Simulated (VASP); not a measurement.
# SiC2N4 (Pn-3m) in VASP: notebook

Runs on SiC2N4. Level: PBEsol. Tasks: single point.

Program: VASP 6.6.1. These are calculated values, not measurements. Logs are shortened: lines on timing, memory, paths and dates and some standing lists are left out, and cuts for length are marked.

### Step 1. The cell of the first run

The structure is cubic, space group Pn-3m (No. 224). Conventional cell: a = 6.668 Å, b = 6.668 Å, c = 6.668 Å, α = 90.00°, β = 90.00°, γ = 90.00°. Within 2.2 Å of Si (site symmetry -43m) lie 4 N at 1.68 Å. Within 1.6 Å of C (site symmetry -3m) lie 2 N at 1.21 Å. Within 1.6 Å of N (site symmetry 3m) lie 1 C at 1.21 Å.

### Step 2. Single point, PBEsol

INCAR

```
PREC = Accurate ; ENCUT = 520
EDIFF = 1E-6 ; ISMEAR = 0
SIGMA = 0.01 ; LREAL = F
LASPH = T ; NELM = 60
ALGO = Normal ; ISIF = 2
LWAVE = F ; LCHARG = T
GGA = PS ; LELF = T
LVHAR = T ; NBANDS = 45
```

KPOINTS

```
Automatic mesh
0
Gamma
  4 4 4
```

POSCAR

```
SiC2N4
1.0
    6.6683358952      0.0000000000      0.0000000000
    0.0000000000      6.6683358952      0.0000000000
    0.0000000000      0.0000000000      6.6683358952
Si C N
2 4 8
Direct
    0.0000000000      0.0000000000      0.0000000000
    0.5000000000      0.5000000000      0.5000000000
    0.7500000000      0.7500000000      0.7500000000
    0.7500000000      0.2500000000      0.2500000000
    0.2500000000      0.2500000000      0.7500000000
    0.2500000000      0.7500000000      0.2500000000
    0.8544825764      0.8544825764      0.8544825764
    0.6455174236      0.3544825764      0.3544825764
    0.1455174236      0.1455174236      0.8544825764
    0.3544825764      0.6455174236      0.3544825764
    0.8544825764      0.1455174236      0.1455174236
    0.6455174236      0.6455174236      0.6455174236
    0.1455174236      0.8544825764      0.1455174236
    0.3544825764      0.3544825764      0.6455174236
```

Potentials or basis: VASP PAW PBE potentials, release 64 (Si, C, N).

Started as:

```sh
$ cat potpaw_PBE.64/Si/POTCAR potpaw_PBE.64/C/POTCAR potpaw_PBE.64/N/POTCAR > POTCAR
$ mpirun -np 1 vasp_std > vasp.out
```

OUTCAR:

```text
PREC = Accurate
   ENCUT = 520
   EDIFF = 1E-6
   ISMEAR = 0
   LREAL = F
   LASPH = T
   NELM = 60
   ISIF = 2
   GGA = PS

 ion  position               nearest neighbor table
   1  0.000  0.000  0.000-   7 1.68   9 1.68  11 1.68  13 1.68
   2  0.500  0.500  0.500-   8 1.68  10 1.68  12 1.68  14 1.68
   3  0.750  0.750  0.750-   7 1.21  12 1.21
   4  0.750  0.250  0.250-   8 1.21  11 1.21
   5  0.250  0.250  0.750-   9 1.21  14 1.21
   6  0.250  0.750  0.250-  10 1.21  13 1.21
   7  0.854  0.854  0.854-   3 1.21   1 1.68
   8  0.646  0.354  0.354-   4 1.21   2 1.68
   9  0.146  0.146  0.854-   5 1.21   1 1.68
  10  0.354  0.646  0.354-   6 1.21   2 1.68
  11  0.854  0.146  0.146-   4 1.21   1 1.68
  12  0.646  0.646  0.646-   3 1.21   2 1.68
  13  0.146  0.854  0.146-   6 1.21   1 1.68
  14  0.354  0.354  0.646-   5 1.21   2 1.68

  LATTYP: Found a simple cubic cell.
 ALAT       =     6.6683358952

  Lattice vectors:

 A1 = (   6.6683358952,   0.0000000000,   0.0000000000)
 A2 = (   0.0000000000,   6.6683358952,   0.0000000000)
 A3 = (   0.0000000000,   0.0000000000,   6.6683358952)

Analysis of symmetry for initial positions (statically):
=====================================================================
 Subroutine PRICEL returns:
 Original cell was already a primitive cell.

 Routine SETGRP: Setting up the symmetry group for a
 simple cubic supercell.

 Subroutine GETGRP returns: Found 48 space group operations
 (whereof 24 operations were pure point group operations)
 out of a pool of 48 trial point group operations.

The static configuration has the point symmetry T_d .
 The point group associated with its full space group is O_h .

Analysis of symmetry for dynamics (positions and initial velocities):
=====================================================================
 Subroutine PRICEL returns:
 Original cell was already a primitive cell.

 Routine SETGRP: Setting up the symmetry group for a
 simple cubic supercell.

 Subroutine GETGRP returns: Found 48 space group operations
 (whereof 24 operations were pure point group operations)
 out of a pool of 48 trial point group operations.

The dynamic configuration has the point symmetry T_d .
 The point group associated with its full space group is O_h .

[... 117 lines left out ...]
   PSTRESS=    0.0 pullay stress
   NELECT =      64.0000    total number of electrons
   NUPDOWN=      -1.0000    fix difference up-down
   EMIN   =  10.00;   EMAX   =-10.00  energy-range for DOS
   EFERMI =   0.00;   METHOD = LEGACY
   ISMEAR =     0;   SIGMA  =   0.01  broadening in eV -4-tet -1-fermi 0-gaus
   EFERMI_NEDOS =   21; number of points for ismear=-14 and -15
   IALGO  =     38    algorithm
   IMIX   =      4    mixing-type and parameters
     AMIX     =   0.40;   BMIX     =  1.00
     AMIX_MAG =   1.60;   BMIX_MAG =  1.00
  volume/ion in A,a.u.               =      21.18       142.93
  Fermi-wavevector in a.u.,A,eV,Ry     =   0.982013  1.855736 13.120779  0.964350
  Thomas-Fermi vector in A             =   2.113064
   LORBIT       =      0    0 simple, 1 ext, 2 COOP (PROOUT), +10 PAW based schemes
   GGA     = PS    functional components
   LHFCALC =     F    Hartree Fock is set to
   AEXX    =    0.0000 exact exchange contribution
   IVDW    =     0    specifies the selected vdW correction
   LEPSILON=     F    determine dielectric tensor
   LRPA    =     F    only Hartree local field effects (RPA)
 non-spin polarized calculation
 Gauss-broadening in eV      SIGMA  =   0.01
  energy-cutoff  :      520.00
  volume of cell :      296.52
 maximum number of plane-waves:      8025
 NGX is ok and might be reduce to    50
   NGX = 25   NGY = 25   NGZ = 25

 number of electron      64.0000029 magnetization

 Free energy of the ion-electron system (eV)
  ---------------------------------------------------
  ext. energy  EPLUGINS =         0.00000000
  ---------------------------------------------------
  free energy    TOTEN  =      -121.75678291 eV

  energy without entropy =     -121.75678291  energy(sigma->0) =     -121.75678291

 E-fermi :  -1.6912     XC(G=0):  -6.3542

 val. band max:       -1.7559069627   @ k =   0.0000   0.0000   0.0000
 cond. band min:       2.4697577225   @ k =   0.2500   0.2500   0.2500
 fundamental gap:      4.2256646852
 Fermi energy:        -1.6911576509

 k-point     1 :       0.0000    0.0000    0.0000
  band No.  band energies     occupation
      1     -20.0182      2.00000
      2     -19.6154      2.00000
      3     -19.6154      2.00000
      4     -19.6154      2.00000
      5     -18.5932      2.00000
      6     -17.8320      2.00000
[... 459 lines left out ...]
     43       5.7521      0.00000
     44       5.7571      0.00000
 [bands above 44 left out]

------------------------ aborting loop because EDIFF is reached ----------------------------------------

  FORCE on cell =-STRESS in cart. coord.  units (eV):
  Direction    XX          YY          ZZ          XY          YZ          ZX
  --------------------------------------------------------------------------------------
  -------------------------------------------------------------------------------------
  Total        0.3134784      0.3134784      0.3134784      0.0000000     -0.0000000     -0.0000000
  in kB        1.6938141      1.6938141      1.6938141      0.0000000     -0.0000000     -0.0000000
  external PRESSURE =       1.6938141 kB  Pullay stress =       0.0000000 kB

 VOLUME and BASIS-vectors are now :
 -----------------------------------------------------------------------------
  energy-cutoff  :      520.00
  volume of cell :      296.52
      direct lattice vectors                 reciprocal lattice vectors
     6.668335895  0.000000000  0.000000000     0.149962452  0.000000000  0.000000000
     0.000000000  6.668335895  0.000000000     0.000000000  0.149962452  0.000000000
     0.000000000  0.000000000  6.668335895     0.000000000  0.000000000  0.149962452

 POSITION                                       TOTAL-FORCE (eV/Angst)
 -----------------------------------------------------------------------------------
      0.00000      0.00000      0.00000        -0.000000      0.000000      0.000000
      3.33417      3.33417      3.33417        -0.000000      0.000000      0.000000
      5.00125      5.00125      5.00125        -0.000000      0.000000      0.000000
      5.00125      1.66708      1.66708        -0.000000      0.000000      0.000000
      1.66708      1.66708      5.00125        -0.000000      0.000000      0.000000
      1.66708      5.00125      1.66708        -0.000000      0.000000      0.000000
      5.69798      5.69798      5.69798         0.077568      0.077568      0.077568
      4.30453      2.36381      2.36381        -0.077568      0.077568      0.077568
      0.97036      0.97036      5.69798        -0.077568     -0.077568      0.077568
      2.36381      4.30453      2.36381         0.077568     -0.077568      0.077568
      5.69798      0.97036      0.97036         0.077568     -0.077568     -0.077568
      4.30453      4.30453      4.30453        -0.077568     -0.077568     -0.077568
      0.97036      5.69798      0.97036        -0.077568      0.077568     -0.077568
      2.36381      2.36381      4.30453         0.077568      0.077568     -0.077568
 -----------------------------------------------------------------------------------
    total drift:                               -0.000000     -0.000000     -0.000000

  FREE ENERGIE OF THE ION-ELECTRON SYSTEM (eV)
  ---------------------------------------------------
  free  energy   TOTEN  =      -121.7567829104 eV

  energy  without entropy=     -121.7567829104  energy(sigma->0) =     -121.75678291
```

OSZICAR:

```text
N       E                     dE             d eps       ncg     rms          rms(c)
DAV:   1     0.434746974014E+03    0.43475E+03   -0.28938E+04   900   0.120E+03
DAV:   2    -0.818609080936E+02   -0.51661E+03   -0.50028E+03  1235   0.288E+02
DAV:   3    -0.134526128843E+03   -0.52665E+02   -0.52265E+02  1083   0.978E+01
DAV:   4    -0.135673333948E+03   -0.11472E+01   -0.11398E+01  1136   0.166E+01
DAV:   5    -0.135707298938E+03   -0.33965E-01   -0.33938E-01  1115   0.252E+00    0.257E+01
DAV:   6    -0.122975275155E+03    0.12732E+02   -0.36014E+01  1055   0.249E+01    0.123E+01
DAV:   7    -0.121938256111E+03    0.10370E+01   -0.30208E+00  1126   0.754E+00    0.642E+00
DAV:   8    -0.121741477999E+03    0.19678E+00   -0.77576E-01  1063   0.365E+00    0.169E+00
DAV:   9    -0.121747100960E+03   -0.56230E-02   -0.40124E-02  1035   0.982E-01    0.579E-01
DAV:  10    -0.121754634913E+03   -0.75340E-02   -0.65235E-03   935   0.462E-01    0.174E-01
DAV:  11    -0.121756248393E+03   -0.16135E-02   -0.88602E-04  1018   0.152E-01    0.856E-02
DAV:  12    -0.121756783674E+03   -0.53528E-03   -0.47066E-04   945   0.124E-01    0.288E-02
DAV:  13    -0.121756780542E+03    0.31313E-05   -0.53472E-05  1136   0.333E-02    0.825E-03
DAV:  14    -0.121756782436E+03   -0.18938E-05   -0.63135E-06   966   0.120E-02    0.275E-03
DAV:  15    -0.121756782910E+03   -0.47417E-06   -0.55447E-07   680   0.504E-03
   1 F= -.12175678E+03 E0= -.12175678E+03  d E =-.163941E-21
```

It took 2.5 min on 1 thread of Intel Xeon Platinum 8259CL at 2.50GHz (Skylake/Cascade Lake), shared host; peak memory 0.39 GiB.

What came out:

| Property | Result |
| --- | --- |
| Free energy | -121.7568 eV |
| Pressure | 0.2 GPa |
| Largest force | 0.134 eV/Å |
| Band gap on the k mesh | 4.23 eV, indirect (least direct gap 4.24 eV) |

Forces in eV/Å, atoms in the order of the input:
```
Si   0.000  0.000  0.000
Si   0.000  0.000  0.000
C    0.000  0.000  0.000
C    0.000  0.000  0.000
C    0.000  0.000  0.000
C    0.000  0.000  0.000
N    0.078  0.078  0.078
N   -0.078  0.078  0.078
N   -0.078 -0.078  0.078
N    0.078 -0.078  0.078
N    0.078 -0.078 -0.078
N   -0.078 -0.078 -0.078
N   -0.078  0.078 -0.078
N    0.078  0.078 -0.078
```

Caveat: the PAW data sets were made with another functional, which shifts forces and pressure a little. A k mesh can miss the band edges.

### Step 3. Single point, PBEsol

INCAR

```
  PREC = Accurate
  ENCUT = 520
  EDIFF = 1E-6
  ISMEAR = 0
  SIGMA = 0.02
  LREAL = False
  LASPH = True
  NELM = 100
  ALGO = Normal
  ISIF = 2
  LWAVE = False
  LCHARG = False
  GGA = PS
  NBANDS = 45
```

KPOINTS is that of step 2.

POSCAR is that of step 2.

Potentials or basis: VASP PAW PBE potentials, release 64 (Si, C, N).

Started as:

```sh
$ cat potpaw_PBE.64/Si/POTCAR potpaw_PBE.64/C/POTCAR potpaw_PBE.64/N/POTCAR > POTCAR
$ mpirun -np 1 vasp_std > vasp.out
```

Wall time 2.2 min (1 thread of Intel Xeon Platinum 8259CL at 2.50GHz (Skylake/Cascade Lake), shared host); peak memory 0.39 GiB.

It converged, with:

- Free energy: -121.7568 eV
- Pressure: 0.2 GPa
- Largest force: 0.134 eV/Å
- Band gap on the k mesh: 4.23 eV, indirect (least direct gap 4.24 eV)

Forces on the atoms (eV/Å):
```
Si   0.000  0.000  0.000
Si   0.000  0.000  0.000
C    0.000  0.000  0.000
C    0.000  0.000  0.000
C    0.000  0.000  0.000
C    0.000  0.000  0.000
N    0.078  0.078  0.078
N   -0.078  0.078  0.078
N   -0.078 -0.078  0.078
N    0.078 -0.078  0.078
N    0.078 -0.078 -0.078
N   -0.078 -0.078 -0.078
N   -0.078  0.078 -0.078
N    0.078  0.078 -0.078
```

Levels at points of the mesh, in eV from the valence-band top:
| k point | band 28 | band 29 | band 30 | band 31 | band 32 | band 33 | band 34 | band 35 | band 36 | band 37 |
| --- | --- | --- | --- | --- | --- | --- | --- | --- | --- | --- |
| (0.00, 0.00, 0.00) | -1.53 | -1.53 | 0.00 | 0.00 | 0.00 | 4.38 | 4.38 | 4.38 | 4.59 | 5.40 |
| (0.50, 0.00, 0.00) | -1.28 | -0.78 | -0.78 | -0.49 | -0.49 | 4.73 | 4.73 | 4.98 | 4.98 | 5.72 |
| (0.50, 0.50, 0.00) | -1.23 | -0.81 | -0.81 | -0.50 | -0.50 | 4.78 | 4.78 | 4.88 | 4.88 | 6.46 |
| (0.50, 0.50, 0.50) | -1.54 | -1.54 | -0.02 | -0.02 | -0.02 | 4.28 | 4.28 | 4.28 | 5.41 | 5.41 |

Caveat: the PAW data sets were made with another functional, which shifts forces and pressure a little. A k mesh can miss the band edges.
